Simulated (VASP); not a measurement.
Here is a VASP 6.6.1 calculation.

File POSCAR:

```
TaB2Mo
1.0
    3.1220469100      0.0000000000      0.0000000000
    0.0000000000      1.6116044400      4.2844537800
    0.0000000000     -1.6116044400      4.2844537800
Ta B Mo
1 2 1
Direct
    0.0000000000      0.1459967600      0.1459967600
    0.5000000000      0.5586320900      0.5586320900
    0.0000000000      0.4397180100      0.4397180100
    0.5000000000      0.8556531400      0.8556531400
```

INCAR.step1

```
SYSTEM = TaB2Mo
  ALGO = Normal
  EDIFF = 1E-4
  ENCUT = 520
  GGA = PE
  ISMEAR = 0
  LASPH = .TRUE.
  LCHARG = .FALSE.
  LREAL = .FALSE.
  LWAVE = .TRUE.
  NBANDS = 24
  NELM = 100
  PREC = Accurate
  SIGMA = 0.1
```

File INCAR.step2:

```
SYSTEM = TaB2Mo
  ALGO = Normal
  EDIFF = 1E-6
  ENCUT = 520
  ISIF = 2
  ISMEAR = 0
  ISTART = 1
  LASPH = .TRUE.
  LCHARG = .FALSE.
  LMIXTAU = .TRUE.
  LREAL = .FALSE.
  LWAVE = .FALSE.
  METAGGA = R2SCAN
  NBANDS = 24
  NELM = 100
  PREC = Accurate
  SIGMA = 0.1
```

KPOINTS

```
k-points
0
G
  6 6 6
  0 0 0
```

Potentials or basis: VASP PAW PBE potentials, release 64 (Ta_pv, B, Mo_sv).

Command:

```console
$ cat potpaw_PBE.64/Ta_pv/POTCAR potpaw_PBE.64/B/POTCAR potpaw_PBE.64/Mo_sv/POTCAR > POTCAR
$ cp INCAR.step1 INCAR
$ mpirun -np 1 vasp_std > vasp.out
$ cp INCAR.step2 INCAR
$ mpirun -np 1 vasp_std > vasp.out
```

Estimate the band gap on the k mesh.

none (metal or under the smearing width).

Estimate the largest force.

0.066 eV/Å.

Forces in eV/Å, atoms in the order of the input:
```
Ta   0.000  0.000  0.011
B    0.000  0.000  0.049
B    0.000  0.000 -0.066
Mo   0.000  0.000  0.006
```

Caveat: the PAW data sets were made with another functional, which shifts forces and pressure a little. Spin-orbit coupling is left out, which matters for the levels of Ta.

Run time: the r2SCAN single point behind this (4 atoms in its input) needed 79 s of wall time on one MPI rank of Intel Xeon 6975P-C (Granite Rapids). The host was shared, so the time is rough.
